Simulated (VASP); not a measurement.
# YIn (Pm-3m) in VASP: single point with PBEsol

Aim: the single point of YIn with PBEsol.

Program: VASP 6.6.1. These are calculated values, not measurements. Logs are shortened: lines on timing, memory, paths and dates and some standing lists are left out, and cuts for length are marked.

## Step 1: The cell of the first run

The structure is cubic, space group Pm-3m (No. 221). The conventional cell has a = 3.810 Å, b = 3.810 Å, c = 3.810 Å, α = 90.00°, β = 90.00°, γ = 90.00°. Within 4.3 Å of Y (site symmetry m-3m) lie 8 In at 3.30 Å and 6 Y at 3.81 Å. Within 4.3 Å of In (site symmetry m-3m) lie 8 Y at 3.30 Å and 6 In at 3.81 Å.

## Step 2: Single point, PBEsol

Contents of INCAR:

```
SYSTEM = YIn
  PREC = Accurate
  ENCUT = 500
  EDIFF = 1E-6
  ISMEAR = -1
  SIGMA = 0.1
  LREAL = .False.
  LASPH = .True.
  NELM = 120
  ALGO = Normal
  ISIF = 2
  LWAVE = .False.
  LCHARG = .False.
  GGA = PS
  NBANDS = 19
  GGA_COMPAT = .False.
```

Contents of KPOINTS:

```
Automatic mesh
0
Gamma
  8 8 8
  0 0 0
```

Contents of POSCAR:

```
YIn
1.0
    3.8100000000      0.0000000000      0.0000000000
    0.0000000000      3.8100000000      0.0000000000
    0.0000000000      0.0000000000      3.8100000000
Y In
1 1
Direct
    0.5000000000      0.5000000000      0.5000000000
    0.0000000000      0.0000000000      0.0000000000
```

Potentials or basis: VASP PAW PBE potentials, release 64 (Y_sv, In_d).

On the command line:

```sh
> cat potpaw_PBE.64/Y_sv/POTCAR potpaw_PBE.64/In_d/POTCAR > POTCAR
> mpirun -np 1 vasp_std > vasp.out
```

OUTCAR:

```text
SYSTEM = YIn
   PREC = Accurate
   ENCUT = 500
   EDIFF = 1E-6
   ISMEAR = -1
   LREAL = .False.
   LASPH = .True.
   NELM = 120
   ISIF = 2
   GGA = PS

 ion  position               nearest neighbor table
   1  0.500  0.500  0.500-   2 3.30   2 3.30   2 3.30   2 3.30   2 3.30   2 3.30   2 3.30   2 3.30

   2  0.000  0.000  0.000-   1 3.30   1 3.30   1 3.30   1 3.30   1 3.30   1 3.30   1 3.30   1 3.30

  LATTYP: Found a simple cubic cell.
 ALAT       =     3.8100000000

  Lattice vectors:

 A1 = (   3.8100000000,   0.0000000000,   0.0000000000)
 A2 = (   0.0000000000,   3.8100000000,   0.0000000000)
 A3 = (   0.0000000000,   0.0000000000,   3.8100000000)

Analysis of symmetry for initial positions (statically):
=====================================================================
 Subroutine PRICEL returns:
 Original cell was already a primitive cell.

 Routine SETGRP: Setting up the symmetry group for a
 simple cubic supercell.

 Subroutine GETGRP returns: Found 48 space group operations
 (whereof 48 operations were pure point group operations)
 out of a pool of 48 trial point group operations.

The static configuration has the point symmetry O_h .

Analysis of symmetry for dynamics (positions and initial velocities):
=====================================================================
 Subroutine PRICEL returns:
 Original cell was already a primitive cell.

 Routine SETGRP: Setting up the symmetry group for a
 simple cubic supercell.

 Subroutine GETGRP returns: Found 48 space group operations
 (whereof 48 operations were pure point group operations)
 out of a pool of 48 trial point group operations.

The dynamic configuration has the point symmetry O_h .

 Subroutine INISYM returns: Found 48 space group operations
 (whereof 48 operations are pure point group operations),
 and found     1 'primitive' translations

----------------------------------------------------------------------------------------

                                     Primitive cell

  volume of cell :      55.3063

  direct lattice vectors                    reciprocal lattice vectors
     3.810000000  0.000000000  0.000000000     0.262467192  0.000000000  0.000000000
     0.000000000  3.810000000  0.000000000     0.000000000  0.262467192  0.000000000
     0.000000000  0.000000000  3.810000000     0.000000000  0.000000000  0.262467192

  length of vectors
     3.810000000  3.810000000  3.810000000     0.262467192  0.262467192  0.262467192

  position of ions in fractional coordinates (direct lattice)
     0.500000000  0.500000000  0.500000000
     0.000000000  0.000000000  0.000000000

  ion indices of the primitive-cell ions
   primitive index   ion index
                 1           1
                 2           2

----------------------------------------------------------------------------------------

 KPOINTS: Automatic mesh

Automatic generation of k-mesh.
 Grid dimensions read from file:
 generate k-points for:    8    8    8

 Generating k-lattice:

  Cartesian coordinates                     Fractional coordinates (reciprocal lattice)
     0.032808399  0.000000000  0.000000000     0.125000000  0.000000000  0.000000000
     0.000000000  0.032808399  0.000000000     0.000000000  0.125000000  0.000000000
     0.000000000  0.000000000  0.032808399     0.000000000  0.000000000  0.125000000

  Length of vectors
     0.032808399  0.032808399  0.032808399

  Shift w.r.t. Gamma in fractional coordinates (k-lattice)
     0.000000000  0.000000000  0.000000000

 Subroutine IBZKPT returns following result:
 ===========================================

 Found     35 irreducible k-points:

 Following reciprocal coordinates:
            Coordinates               Weight
  0.000000  0.000000  0.000000      1.000000
  0.125000  0.000000  0.000000      6.000000
  0.250000  0.000000  0.000000      6.000000
  0.375000  0.000000  0.000000      6.000000
  0.500000  0.000000  0.000000      3.000000
  0.125000  0.125000  0.000000     12.000000
[... 16 lines left out ...]
  0.375000  0.375000  0.125000     24.000000
  0.500000  0.375000  0.125000     24.000000
 [... further k-points ...]
   k-points           NKPTS =     35   k-points in BZ     NKDIM =     35   number of bands    NBANDS=     19
   number of dos      NEDOS =    301   number of ions     NIONS =      2
   total plane-waves  NPLWV =  21952
   dimension x,y,z NGX =    28 NGY =   28 NGZ =   28
   dimension x,y,z NGXF=    56 NGYF=   56 NGZF=   56
   ions per type =               1   1
   NGX,Y,Z   is equivalent  to a cutoff of  12.22, 12.22, 12.22 a.u.
   NGXF,Y,Z  is equivalent  to a cutoff of  24.44, 24.44, 24.44 a.u.
 SYSTEM =  YIn
   PREC   = accura    normal or accurate (medium, high low for compatibility)
   ISTART =      0    job   : 0-new  1-cont  2-samecut
   ICHARG =      2    charge: 1-file 2-atom 10-const
   ISPIN  =      1    spin polarized calculation?
   LNONCOLLINEAR =      F non collinear calculations
   LSORBIT =      F    spin-orbit coupling
   LASPH  =      T    aspherical Exc in radial PAW
   ENCUT  =  500.0 eV  36.75 Ry    6.06 a.u.   6.95  6.95  6.95*2*pi/ulx,y,z
   NELM   =    120;   NELMIN=  2; NELMDL= -5     # of ELM steps
   EDIFF  = 0.1E-05   stopping-criterion for ELM
   LREAL  =      F    real-space projection
   EDIFFG = 0.1E-04   stopping-criterion for IOM
   NSW    =      0    number of steps for IOM
   IBRION =     -1    ionic relax: 0-MD 1-quasi-New 2-CG
   NFREE  =      0    steps in history (QN), initial steepest desc. (CG)
   ISIF   =      2    stress and relaxation
   ISYM   =      2    0-nonsym 1-usesym 2-fastsym
   POTIM  = 0.5000    time-step for ionic-motion
   TEBEG  =    0.0;   TEEND  =   0.0 temperature during run
   PSTRESS=    0.0 pullay stress
   NELECT =      24.0000    total number of electrons
   NUPDOWN=      -1.0000    fix difference up-down
   EMIN   =  10.00;   EMAX   =-10.00  energy-range for DOS
   EFERMI =   0.00;   METHOD = LEGACY
   ISMEAR =    -1;   SIGMA  =   0.10  broadening in eV -4-tet -1-fermi 0-gaus
   EFERMI_NEDOS =   21; number of points for ismear=-14 and -15
   IALGO  =     38    algorithm
   IMIX   =      4    mixing-type and parameters
     AMIX     =   0.40;   BMIX     =  1.00
     AMIX_MAG =   1.60;   BMIX_MAG =  1.00
  volume/ion in A,a.u.               =      27.65       186.61
  Fermi-wavevector in a.u.,A,eV,Ry     =   1.239425  2.342174 20.900922  1.536174
  Thomas-Fermi vector in A             =   2.373909
   LORBIT       =      0    0 simple, 1 ext, 2 COOP (PROOUT), +10 PAW based schemes
   GGA     = PS    functional components
   LHFCALC =     F    Hartree Fock is set to
   AEXX    =    0.0000 exact exchange contribution
   IVDW    =     0    specifies the selected vdW correction
   LEPSILON=     F    determine dielectric tensor
   LRPA    =     F    only Hartree local field effects (RPA)
 non-spin polarized calculation
  energy-cutoff  :      500.00
  volume of cell :       55.31
 maximum number of plane-waves:      1422
 NGX is ok and might be reduce to    28
   NGX = 13   NGY = 13   NGZ = 13

 number of electron      23.9999988 magnetization

 Free energy of the ion-electron system (eV)
  ---------------------------------------------------
  ext. energy  EPLUGINS =         0.00000000
  ---------------------------------------------------
  free energy    TOTEN  =       -10.87994750 eV

  energy without entropy =      -10.84186202  energy(sigma->0) =      -10.86090476

 E-fermi :   5.5219     XC(G=0): -10.2058

 val. band max:        5.5101927922   @ k =   0.3750   0.1250   0.0000
 cond. band min:       5.5891688877   @ k =   0.3750   0.0000   0.0000
 fundamental gap:      0.0789760955
 Fermi energy:         5.5218939872

 k-point     1 :       0.0000    0.0000    0.0000
  band No.  band energies     occupation
      1     -37.5043      2.00000
      2     -17.4361      2.00000
      3     -17.4361      2.00000
      4     -17.4361      2.00000
      5      -8.7745      2.00000
      6      -8.7745      2.00000
[... 11 lines left out ...]
     18       8.8220      0.00000
     19      11.5778      0.00000

 k-point     2 :       0.1250    0.0000    0.0000
  band No.  band energies     occupation
      1     -37.5028      2.00000
      2     -17.4640      2.00000
      3     -17.4341      2.00000
      4     -17.4341      2.00000
      5      -8.7727      2.00000
      6      -8.7572      2.00000
[... 11 lines left out ...]
     18       9.7544      0.00000
     19      12.3868      0.00000

 k-point     3 :       0.2500    0.0000    0.0000
  band No.  band energies     occupation
      1     -37.4991      2.00000
      2     -17.5306      2.00000
      3     -17.4294      2.00000
      4     -17.4294      2.00000
      5      -8.7683      2.00000
      6      -8.7155      2.00000
[... 11 lines left out ...]
     18      10.9968      0.00000
     19      13.2042      0.00000

 k-point     4 :       0.3750    0.0000    0.0000
  band No.  band energies     occupation
      1     -37.4954      2.00000
      2     -17.5962      2.00000
      3     -17.4247      2.00000
      4     -17.4247      2.00000
      5      -8.7639      2.00000
      6      -8.7165      2.00000
[... 11 lines left out ...]
     18      12.3809      0.00000
     19      12.3809      0.00000

 k-point     5 :       0.5000    0.0000    0.0000
  band No.  band energies     occupation
      1     -37.4938      2.00000
      2     -17.6230      2.00000
      3     -17.4227      2.00000
      4     -17.4227      2.00000
      5      -8.7621      2.00000
      6      -8.7194      2.00000
[... 11 lines left out ...]
     18      12.6240      0.00000
     19      13.8496      0.00000
[... 334 lines left out ...]
      2     -17.5792      2.00000
      3     -17.5091      2.00000
      4     -17.4412      2.00000
      5      -8.7500      2.00000
      6      -8.7279      2.00000
[... 11 lines left out ...]
     18      11.7003      0.00000
     19      12.4124      0.00000

 k-point    22 :       0.5000    0.2500    0.1250
  band No.  band energies     occupation
      1     -37.4874      2.00000
      2     -17.6046      2.00000
      3     -17.5061      2.00000
      4     -17.4387      2.00000
      5      -8.7573      2.00000
      6      -8.7307      2.00000
[... 11 lines left out ...]
     18      11.5645      0.00000
     19      12.4301      0.00000

 k-point    23 :       0.3750    0.3750    0.1250
  band No.  band energies     occupation
      1     -37.4853      2.00000
      2     -17.5716      2.00000
      3     -17.5680      2.00000
      4     -17.4347      2.00000
      5      -8.7681      2.00000
      6      -8.7346      2.00000
[... 11 lines left out ...]
     18      11.0011      0.00000
     19      12.3288      0.00000

 k-point    24 :       0.5000    0.3750    0.1250
  band No.  band energies     occupation
      1     -37.4838      2.00000
      2     -17.5947      2.00000
      3     -17.5660      2.00000
      4     -17.4320      2.00000
      5      -8.7757      2.00000
      6      -8.7373      2.00000
[... 11 lines left out ...]
     18      10.9682      0.00000
     19      12.1788      0.00000

 [... further k-points ...]

------------------------ aborting loop because EDIFF is reached ----------------------------------------

  FORCE on cell =-STRESS in cart. coord.  units (eV):
  Direction    XX          YY          ZZ          XY          YZ          ZX
  --------------------------------------------------------------------------------------
  -------------------------------------------------------------------------------------
  Total       -1.4822884     -1.4822884     -1.4822884      0.0000000     -0.0000000     -0.0000000
  in kB      -42.9406253    -42.9406253    -42.9406253      0.0000000     -0.0000000     -0.0000000
  external PRESSURE =     -42.9406253 kB  Pullay stress =       0.0000000 kB

 VOLUME and BASIS-vectors are now :
 -----------------------------------------------------------------------------
  energy-cutoff  :      500.00
  volume of cell :       55.31
      direct lattice vectors                 reciprocal lattice vectors
     3.810000000  0.000000000  0.000000000     0.262467192  0.000000000  0.000000000
     0.000000000  3.810000000  0.000000000     0.000000000  0.262467192  0.000000000
     0.000000000  0.000000000  3.810000000     0.000000000  0.000000000  0.262467192

 POSITION                                       TOTAL-FORCE (eV/Angst)
 -----------------------------------------------------------------------------------
      1.90500      1.90500      1.90500         0.000000      0.000000      0.000000
      0.00000      0.00000      0.00000         0.000000      0.000000      0.000000
 -----------------------------------------------------------------------------------
    total drift:                               -0.000000      0.000000      0.000000

  FREE ENERGIE OF THE ION-ELECTRON SYSTEM (eV)
  ---------------------------------------------------
  free  energy   TOTEN  =       -10.8799475009 eV

  energy  without entropy=      -10.8418620194  energy(sigma->0) =      -10.86090476
```

It took 32 s on 1 thread of Intel Xeon 8481C, shared host; peak memory 0.19 GiB.

What came out:

```
Free energy            : -10.8799 eV
Pressure               : -4.3 GPa
Band gap on the k mesh : zero (bands 12 and 13 overlap by 2.63 eV)
```

Caveat: the cell stands under tension; the PAW data sets were made with another functional, which shifts forces and pressure a little; spin-orbit coupling is left out, which moves the levels of the heavy elements.

The gap in the log of VASP goes by the Fermi energy; the results here count the filled bands.